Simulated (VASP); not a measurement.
# CdBr2 in VASP: relaxation of cell and atoms with r2SCAN+U

Aim: the relaxation of cell and atoms of CdBr2 with r2SCAN+U.

Program: VASP 6.6.1. These are calculated values, not measurements. Logs are shortened: lines on timing, memory, paths and dates and some standing lists are left out, and cuts for length are marked.

### Step 1. The cell of the first run

The typed cell holds 6 atoms: a = 3.970 Å, b = 3.970 Å, c = 12.515 Å, α = 90.00°, β = 90.00°, γ = 60.00°.

### Step 2. Relaxation of cell and atoms, r2SCAN+U, target pressure 5 GPa, at which the enthalpy is minimised

Input file POSCAR:

```
CdBr2
1.0
    1.9851490000      3.4383780000      0.0000000000
   -1.9851490000      3.4383780000      0.0000000000
    0.0000000000      0.0000000000     12.5146590000
Br Cd
4 2
Direct
    0.3333000000      0.3334000000      0.0000000000
    0.6666000000      0.6667000000      0.5000000000
    0.0000000000      0.0000000000      0.2500000000
    0.0000000000      0.0000000000      0.7500000000
    0.3333000000      0.3334000000      0.3750000000
    0.6666000000      0.6667000000      0.8750000000
```

Input file INCAR.step1:

```
SYSTEM = CdBr2
ALGO = Normal
EDIFF = 1E-5
EDIFFG = -0.005
ENCUT = 550
GGA = PE
GGA_COMPAT = .False.
IBRION = 2
ISIF = 3
ISMEAR = 0
KPAR = 4
LASPH = .True.
LCHARG = .False.
LDAU = .True.
LDAUJ = 0 0
LDAUL = 1 -1
LDAUTYPE = 2
LDAUU = 3.79 0
LREAL = .False.
LWAVE = .True.
NELM = 200
NELMIN = 4
NSW = 100
PREC = Accurate
SIGMA = 0.0105
```

Input file INCAR.step2:

```
SYSTEM = CdBr2
ALGO = Normal
EDIFF = 1E-7
EDIFFG = -0.03
ENCUT = 550
GGA_COMPAT = .False.
IBRION = 2
ISIF = 3
ISMEAR = 0
ISTART = 1
KPAR = 4
LASPH = .True.
LCHARG = .False.
LDAU = .True.
LDAUJ = 0 0
LDAUL = 1 -1
LDAUPRINT = 1
LDAUTYPE = 2
LDAUU = 3.79 0
LMIXTAU = .True.
LREAL = .False.
LWAVE = .False.
METAGGA = R2SCAN
NELM = 200
NELMIN = 4
NSW = 80
PREC = Accurate
PSTRESS = 50.0
SIGMA = 0.0105
```

Input file KPOINTS:

```
k-points
0
Gamma
  7 7 2
  0 0 0
```

Potentials or basis: VASP PAW PBE potentials, release 64 (Br, Cd).

Command:

```
$ cat potpaw_PBE.64/Br/POTCAR potpaw_PBE.64/Cd/POTCAR > POTCAR
$ cp INCAR.step1 INCAR
$ mpirun -np 4 vasp_std > vasp.out
$ cp INCAR.step2 INCAR
$ mpirun -np 4 vasp_std > vasp.out
```

OUTCAR:

```text
SYSTEM = CdBr2
   EDIFF = 1E-7
   EDIFFG = -0.03
   ENCUT = 550
   IBRION = 2
   ISIF = 3
   ISMEAR = 0
   ISTART = 1
   LASPH = .True.
   LREAL = .False.
   METAGGA = R2SCAN
   NELM = 200
   NELMIN = 4
   NSW = 80
   PREC = Accurate
   PSTRESS = 50.0

 ion  position               nearest neighbor table
   1  0.333  0.333  0.000-   6 2.77   6 2.78   6 2.78
   2  0.667  0.667  0.500-   5 2.77   5 2.78   5 2.78
   3  0.000  0.000  0.250-   5 2.77   5 2.78   5 2.78
   4  0.000  0.000  0.750-   6 2.77   6 2.78   6 2.78
   5  0.333  0.333  0.375-   2 2.77   3 2.77   3 2.78   2 2.78   2 2.78   3 2.78
   6  0.667  0.667  0.875-   1 2.77   4 2.77   4 2.78   1 2.78   1 2.78   4 2.78

  LATTYP: Found a hexagonal cell.
 ALAT       =     3.9702971958
 C/A-ratio  =     3.1520710876

  Lattice vectors:

 A1 = (   1.9851490000,  -3.4383780000,   0.0000000000)
 A2 = (   1.9851490000,   3.4383780000,   0.0000000000)
 A3 = (   0.0000000000,   0.0000000000,  12.5146590000)

Analysis of symmetry for initial positions (statically):
=====================================================================
 Subroutine PRICEL returns:
 Original cell was already a primitive cell.

 Routine SETGRP: Setting up the symmetry group for a
 hexagonal supercell.

 Subroutine GETGRP returns: Found  2 space group operations
 (whereof  1 operations were pure point group operations)
 out of a pool of 24 trial point group operations.

The static configuration has the point symmetry C_1 .
 The point group associated with its full space group is C_1h.

Analysis of symmetry for dynamics (positions and initial velocities):
=====================================================================
 Subroutine PRICEL returns:
 Original cell was already a primitive cell.

 Routine SETGRP: Setting up the symmetry group for a
 hexagonal supercell.

 Subroutine GETGRP returns: Found  2 space group operations
 (whereof  1 operations were pure point group operations)
 out of a pool of 24 trial point group operations.

The dynamic configuration has the point symmetry C_1 .
 The point group associated with its full space group is C_1h.

 Subroutine INISYM returns: Found  2 space group operations
 (whereof  1 operations are pure point group operations),
 and found     1 'primitive' translations

----------------------------------------------------------------------------------------

                                     Primitive cell

  volume of cell :     170.8424

  direct lattice vectors                    reciprocal lattice vectors
     1.985149000  3.438378000  0.000000000     0.251870263  0.145417403  0.000000000
    -1.985149000  3.438378000  0.000000000    -0.251870263  0.145417403  0.000000000
     0.000000000  0.000000000 12.514659000     0.000000000  0.000000000  0.079906292

  length of vectors
     3.970297196  3.970297196 12.514659000     0.290834748  0.290834748  0.079906292

  position of ions in fractional coordinates (direct lattice)
     0.333300000  0.333400000  0.000000000
     0.666600000  0.666700000  0.500000000
     0.000000000  0.000000000  0.250000000
     0.000000000  0.000000000  0.750000000
     0.333300000  0.333400000  0.375000000
     0.666600000  0.666700000  0.875000000

  ion indices of the primitive-cell ions
   primitive index   ion index
                 1           1
                 2           2
                 3           3
                 4           4
                 5           5
                 6           6

----------------------------------------------------------------------------------------

 KPOINTS: k-points

Automatic generation of k-mesh.
 Grid dimensions read from file:
 generate k-points for:    7    7    2

 Generating k-lattice:

  Cartesian coordinates                     Fractional coordinates (reciprocal lattice)
     0.035981466  0.020773915  0.000000000     0.142857143  0.000000000  0.000000000
    -0.035981466  0.020773915  0.000000000     0.000000000  0.142857143  0.000000000
     0.000000000  0.000000000  0.039953146     0.000000000  0.000000000  0.500000000

  Length of vectors
     0.041547821  0.041547821  0.039953146

  Shift w.r.t. Gamma in fractional coordinates (k-lattice)
     0.000000000  0.000000000  0.000000000

 Subroutine IBZKPT returns following result:
 ===========================================

 Found     32 irreducible k-points:

 Following reciprocal coordinates:
            Coordinates               Weight
  0.000000  0.000000  0.000000      1.000000
  0.142857 -0.000000  0.000000      4.000000
  0.142857  0.142857  0.000000      2.000000
  0.285714  0.000000  0.000000      4.000000
  0.285714  0.285714  0.000000      2.000000
  0.428571 -0.000000  0.000000      4.000000
[... 16 lines left out ...]
  0.428571  0.428571  0.500000      2.000000
  0.285714  0.142857  0.500000      4.000000
 [... further k-points ...]
   k-points           NKPTS =     32   k-points in BZ     NKDIM =     32   number of bands    NBANDS=     31
   number of dos      NEDOS =    301   number of ions     NIONS =      6
   total plane-waves  NPLWV =  86400
   dimension x,y,z NGX =    30 NGY =   30 NGZ =   96
   dimension x,y,z NGXF=    60 NGYF=   60 NGZF=  192
   ions per type =               4   2
   NGX,Y,Z   is equivalent  to a cutoff of  12.56, 12.56, 12.75 a.u.
   NGXF,Y,Z  is equivalent  to a cutoff of  25.12, 25.12, 25.51 a.u.
 SYSTEM =  CdBr2
   PREC   = accura    normal or accurate (medium, high low for compatibility)
   ISTART =      1    job   : 0-new  1-cont  2-samecut
   ICHARG =      0    charge: 1-file 2-atom 10-const
   ISPIN  =      1    spin polarized calculation?
   LNONCOLLINEAR =      F non collinear calculations
   LSORBIT =      F    spin-orbit coupling
   LASPH  =      T    aspherical Exc in radial PAW
   ENCUT  =  550.0 eV  40.42 Ry    6.36 a.u.   7.59  7.59 23.93*2*pi/ulx,y,z
   NELM   =    200;   NELMIN=  4; NELMDL=  0     # of ELM steps
   EDIFF  = 0.1E-06   stopping-criterion for ELM
   LREAL  =      F    real-space projection
   EDIFFG = -.3E-01   stopping-criterion for IOM
   NSW    =     80    number of steps for IOM
   IBRION =      2    ionic relax: 0-MD 1-quasi-New 2-CG
   NFREE  =      1    steps in history (QN), initial steepest desc. (CG)
   ISIF   =      3    stress and relaxation
   ISYM   =      2    0-nonsym 1-usesym 2-fastsym
   POTIM  = 0.5000    time-step for ionic-motion
   TEBEG  =    0.0;   TEEND  =   0.0 temperature during run
   PSTRESS=   50.0 pullay stress
   NELECT =      52.0000    total number of electrons
   NUPDOWN=      -1.0000    fix difference up-down
   EMIN   =  10.00;   EMAX   =-10.00  energy-range for DOS
   EFERMI =   0.00;   METHOD = LEGACY
   ISMEAR =     0;   SIGMA  =   0.01  broadening in eV -4-tet -1-fermi 0-gaus
   EFERMI_NEDOS =   21; number of points for ismear=-14 and -15
   IALGO  =     38    algorithm
   IMIX   =      4    mixing-type and parameters
     AMIX     =   0.40;   BMIX     =  1.00
     AMIX_MAG =   1.60;   BMIX_MAG =  1.00
  volume/ion in A,a.u.               =      28.47       192.15
  Fermi-wavevector in a.u.,A,eV,Ry     =   1.101228  2.081020 16.499836  1.212704
  Thomas-Fermi vector in A             =   2.237652
   LORBIT       =      0    0 simple, 1 ext, 2 COOP (PROOUT), +10 PAW based schemes
 LDA+U is selected, type is set to LDAUTYPE =  2
   angular momentum for each species LDAUL =     1   -1
   U (eV)           for each species LDAUU =   3.8  0.0
   J (eV)           for each species LDAUJ =   0.0  0.0
   METAGGA = R2SCAN    functional components
   LHFCALC =     F    Hartree Fock is set to
   AEXX    =    0.0000 exact exchange contribution
   IVDW    =     0    specifies the selected vdW correction
   LEPSILON=     F    determine dielectric tensor
   LRPA    =     F    only Hartree local field effects (RPA)
 conjugate gradient relaxation of ions
 non-spin polarized calculation
 Gauss-broadening in eV      SIGMA  =   0.01
  energy-cutoff  :      550.00
  volume of cell :      170.84
 maximum number of plane-waves:      5032
   NGX = 15   NGY = 15   NGZ = 47

--------------------------------------- Ionic step        1  -------------------------------------------

 number of electron      52.0000004 magnetization

 Free energy of the ion-electron system (eV)
  ---------------------------------------------------
  ext. energy  EPLUGINS =         0.00000000
  ---------------------------------------------------
  free energy    TOTEN  =       -88.32800886 eV

  energy without entropy =      -88.32800886  energy(sigma->0) =      -88.32800886

 E-fermi :  -0.4737     XC(G=0):  -9.2395

 val. band max:       -0.5915344211   @ k =   0.1429  -0.0000   0.0000
 cond. band min:       2.9967693961   @ k =   0.0000   0.0000   0.0000
 fundamental gap:      3.5883038172
 Fermi energy:        -0.4736782041

 k-point     1 :       0.0000    0.0000    0.0000
  band No.  band energies     occupation
      1     -14.7375      2.00000
      2     -14.5681      2.00000
      3     -14.2860      2.00000
      4     -14.0822      2.00000
      5      -7.7154      2.00000
      6      -7.7154      2.00000
[... 805 lines left out ...]
     30       6.9825      0.00000
     31       7.4782      0.00000

 [... further k-points ...]

------------------------ aborting loop because EDIFF is reached ----------------------------------------

  FORCE on cell =-STRESS in cart. coord.  units (eV):
  Direction    XX          YY          ZZ          XY          YZ          ZX
  --------------------------------------------------------------------------------------
  -------------------------------------------------------------------------------------
  Total        1.3284204      1.3285795      1.1039114      0.0000000      0.0000000      0.0010001
  in kB       12.4580588     12.4595504     10.3525907      0.0000000      0.0000000      0.0093795
  external PRESSURE =     -38.2432667 kB  Pullay stress =      50.0000000 kB
[... 105 lines left out ...]
  FREE ENERGIE OF THE ION-ELECTRON SYSTEM (eV)
  ---------------------------------------------------
  free  energy   TOTEN  =       -88.1249676011 eV

  energy  without entropy=      -88.1249676011  energy(sigma->0) =      -88.12496760

  enthalpy is  TOTEN    =       -83.1355232627 eV   P V=        4.9894443384

[... ionic steps 4 to 7 ...]

--------------------------------------- Ionic step        8  -------------------------------------------

 number of electron      52.0000004 magnetization

------------------------ aborting loop because EDIFF is reached ----------------------------------------

  FORCE on cell =-STRESS in cart. coord.  units (eV):
  Direction    XX          YY          ZZ          XY          YZ          ZX
  --------------------------------------------------------------------------------------
  -------------------------------------------------------------------------------------
  Total        4.4024703      4.4021521      4.0442819      0.0000000      0.0000000     -0.0004982
  in kB       45.7523688     45.7490622     42.0299210      0.0000000      0.0000000     -0.0051771
  external PRESSURE =      -5.4895493 kB  Pullay stress =      50.0000000 kB
[... 69 lines left out ...]
  enthalpy is  TOTEN    =       -83.2443666628 eV   P V=        4.7874681075

--------------------------------------- Ionic step       10  -------------------------------------------

 number of electron      52.0000000 magnetization

 Free energy of the ion-electron system (eV)
  ---------------------------------------------------
  ext. energy  EPLUGINS =         0.00000000
  ---------------------------------------------------
  free energy    TOTEN  =       -88.02780669 eV

  energy without entropy =      -88.02780669  energy(sigma->0) =      -88.02780669

 E-fermi :   0.4728     XC(G=0):  -9.8451

 val. band max:        0.4072614580   @ k =   0.1429   0.1429   0.0000
 cond. band min:       4.0609435421   @ k =   0.0000   0.0000   0.0000
 fundamental gap:      3.6536820842
 Fermi energy:         0.4728136535

 k-point     1 :       0.0000    0.0000    0.0000
  band No.  band energies     occupation
      1     -14.2133      2.00000
      2     -13.8501      2.00000
      3     -13.7461      2.00000
      4     -13.3084      2.00000
      5      -6.9332      2.00000
      6      -6.9332      2.00000
[... 805 lines left out ...]
     30       8.0326      0.00000
     31       8.5333      0.00000

 [... further k-points ...]

------------------------ aborting loop because EDIFF is reached ----------------------------------------

  FORCE on cell =-STRESS in cart. coord.  units (eV):
  Direction    XX          YY          ZZ          XY          YZ          ZX
  --------------------------------------------------------------------------------------
  -------------------------------------------------------------------------------------
  Total        4.7768872      4.7767268      4.6209154      0.0000000      0.0000000      0.0001548
  in kB       49.9531698     49.9514922     48.3221313      0.0000000      0.0000000      0.0016187
  external PRESSURE =      -0.5910689 kB  Pullay stress =      50.0000000 kB
[... 21 lines left out ...]
  FREE ENERGIE OF THE ION-ELECTRON SYSTEM (eV)
  ---------------------------------------------------
  free  energy   TOTEN  =       -88.0278066913 eV

  energy  without entropy=      -88.0278066913  energy(sigma->0) =      -88.02780669

  enthalpy is  TOTEN    =       -83.2464411963 eV   P V=        4.7813654950

 reached required accuracy - stopping structural energy minimisation
```

Run time: 55 min. Hardware: 4 MPI ranks of Intel Xeon 6975P-C (Granite Rapids), shared host; peak memory 0.43 GiB.

Results:

```
Free energy                                                : -88.0278 eV
Relaxed volume                                             : 25.54 Å³/atom
Relaxed cell                                               : a = 3.871 Å, b = 3.871 Å, c = 11.806 Å, α = 90.00°, β = 90.00°, γ = 60.00°
Space group after relaxing (to 0.1 Å)                      : P6_3mc (No. 186)
Energy change on relaxing (the run minimises the enthalpy) : +50.0 meV/atom
Ionic steps                                                : 10
Pressure after relaxing                                    : 4.9 GPa
Largest force after relaxing                               : 0.005 eV/Å
Band gap on the k mesh                                     : 3.65 eV (least direct gap 3.68 eV)
```

Forces in eV/Å, atoms in the order of the input:
```
Br   0.000  0.000 -0.004
Br   0.000  0.000 -0.004
Br   0.000  0.000  0.005
Br   0.000  0.000  0.005
Cd   0.000  0.000 -0.001
Cd   0.000  0.000 -0.001
```

The path:
| step | energy change (eV) | largest force (eV/Å) | pressure (GPa) | volume (Å³) |
| --- | --- | --- | --- | --- |
| 1 | 0.0000 | 0.0079 | 1.18 | 170.84 |
| 2 | 0.4070 | 0.7676 | 7.44 | 154.58 |
| 3 | 0.2030 | 0.4861 | 5.01 | 159.88 |
| 4 | 0.2152 | 0.3939 | 5.03 | 158.22 |
| 5 | 0.3037 | 0.0908 | 5.26 | 153.30 |
| 6 | 0.3373 | 0.0095 | 5.35 | 152.16 |
| 7 | 0.3312 | 0.0235 | 5.33 | 152.35 |
| 8 | 0.2735 | 0.0699 | 4.45 | 154.17 |
| 9 | 0.2962 | 0.0342 | 4.81 | 153.41 |
| 10 | 0.3002 | 0.0051 | 4.94 | 153.21 |

Final structure:
```
Br Cd
1.0
     1.93554    3.35248    0.00001
    -1.93554    3.35248   -0.00001
     0.00010    0.00000   11.80577
Br Cd
4 2
Direct
  0.33329 0.33338 0.00826
  0.66662 0.66671 0.50826
  0.99998 0.00002 0.24169
  0.99998 0.00002 0.74169
  0.33330 0.33336 0.37505
  0.66664 0.66670 0.87505
```

Caveat: the cell is relaxed towards a set pressure, so the run minimises the enthalpy, not the energy; the PAW data sets were made with another functional, which shifts forces and pressure a little.
